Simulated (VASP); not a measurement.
Wanted: the native input for a VASP 6.6.1 run.

| Item | Value |
| --- | --- |
| Task | evGW0 quasiparticle levels |
| Functional | PBEsol |
| Potentials or basis | VASP PAW PBE potentials, release 64 (Cl_GW, O_GW, Li_GW) |
| Cutoff | 500 eV |
| k mesh | 4 × 4 × 4 |
| Occupations | gaussian, width 0.01 eV |
| Spin | no spin polarisation |
| Ladder | free |
| GW scheme | evGW0 |
| GW iterations | 4 |
| Cutoff of the response function | 150 |
| Frequency points | 50 |
| Empty bands | 249 |
| Further INCAR settings | ALGO = EVGW0; EDIFF = 1e-08; NBANDS = 257 |

Crystal: Li3ClO.

```
Cl O Li
1.0
     3.90834    0.00000    0.00000
     0.00000    3.90834    0.00000
     0.00000    0.00000    3.90834
Cl O Li
1 1 3
Direct
  0.00000 0.00000 0.00000
  0.50000 0.50000 0.50000
  0.50000 0.50000 0.00000
  0.50000 0.00000 0.50000
  0.00000 0.50000 0.50000
```

The cell comes from a database or a generator and needn't be the stable form of this composition.

One way to write it, as run:

POSCAR

```
Li3ClO
1.0
    3.9083370000      0.0000000000      0.0000000000
    0.0000000000      3.9083370000      0.0000000000
    0.0000000000      0.0000000000      3.9083370000
Cl O Li
1 1 3
Direct
    0.0000000000      0.0000000000      0.0000000000
    0.5000000000      0.5000000000      0.5000000000
    0.5000000000      0.5000000000      0.0000000000
    0.5000000000      0.0000000000      0.5000000000
    0.0000000000      0.5000000000      0.5000000000
```

INCAR.step1

```
ALGO = Fast
EDIFF = 1E-8
ENCUT = 500
GGA = PS
ISMEAR = 0
KPAR = 4
LASPH = True
LCHARG = False
LREAL = False
LWAVE = True
NELM = 80
PREC = Accurate
SIGMA = 0.01
```

INCAR.step2

```
ALGO = Exact
EDIFF = 1E-8
ENCUT = 500
GGA = PS
ISMEAR = 0
ISTART = 1
KPAR = 4
LASPH = True
LCHARG = False
LOPTICS = True
LREAL = False
LWAVE = True
NBANDS = 257
NELM = 1
PREC = Accurate
SIGMA = 0.01
```

INCAR.step3

```
ALGO = EVGW0
EDIFF = 1E-8
ENCUT = 500
ENCUTGW = 150
GGA = PS
ISMEAR = 0
ISTART = 1
KPAR = 4
LASPH = True
LCHARG = False
LREAL = False
LWAVE = False
NBANDS = 257
NBANDSGW = 16
NELMGW = 4
NOMEGA = 50
PREC = Accurate
PRECFOCK = Fast
SIGMA = 0.01
```

KPOINTS

```
k-points
0
Gamma
  4 4 4
```

Potentials or basis: VASP PAW PBE potentials, release 64 (Cl_GW, O_GW, Li_GW).

The run is started by

```console
$ cat potpaw_PBE.64/Cl_GW/POTCAR potpaw_PBE.64/O_GW/POTCAR potpaw_PBE.64/Li_GW/POTCAR > POTCAR
$ cp INCAR.step1 INCAR
$ mpirun -np 4 vasp_std > vasp.out
$ cp INCAR.step2 INCAR
$ mpirun -np 4 vasp_std > vasp.out
$ cp INCAR.step3 INCAR
$ mpirun -np 4 vasp_std > vasp.out
```

Results of the run:

```json
{
 "Band gap on the k mesh, mean-field level": "4.61 eV, indirect (least direct gap 4.71 eV)",
 "Quasiparticle gap": "7.44 eV",
 "Least direct quasiparticle gap": "7.61 eV"
}
```

Caveat: bands, screening cutoff and mesh are small and nothing is extrapolated, so the quasiparticle values aren't converged.

It took 8.7 min on 4 MPI ranks on Intel(R) Xeon(R) Platinum 8259CL CPU @ 2.50GHz (Skylake/Cascade Lake) (shared host), peak memory 0.73 GiB a rank.
